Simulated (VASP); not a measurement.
## Ra: equation of state with PBE

Ra:

```
CELL_PARAMETERS angstrom
-2.57400 2.57400 2.57400
2.57400 -2.57400 2.57400
2.57400 2.57400 -2.57400
ATOMIC_POSITIONS crystal
Ra 0.00000 0.00000 0.00000
```

- Program: VASP 6.6.1
- Task: equation of state
- Functional: PBE
- Potentials or basis: VASP PAW PBE potentials, release 64 (Ra_sv)
- Cutoff: 520 eV
- k mesh: 7 × 7 × 7
- Occupations: fermi-dirac, width 0.05 eV
- Spin: no spin polarisation
- Further INCAR settings: ALGO = Normal; EDIFF = 1e-07; NBANDS = 11

The equilibrium volume is 71.49 Å³/atom. The bulk modulus is 7.6 GPa and the pressure derivative of the bulk modulus is 3.2.

Energy against volume, from the lowest point:
```
volume (Å³/atom)  energy (meV/atom)
          65.487              13.32
          66.852               7.69
          68.216               3.68
          69.580               1.15
          70.945               0.00
          72.309               0.12
```

All runs of the series together: 3.5 min on 1 thread of AMD EPYC 7R43 64-Core Processor (Zen 3), on a shared host.

 PBE usually gives volumes a little too large and moduli too small.
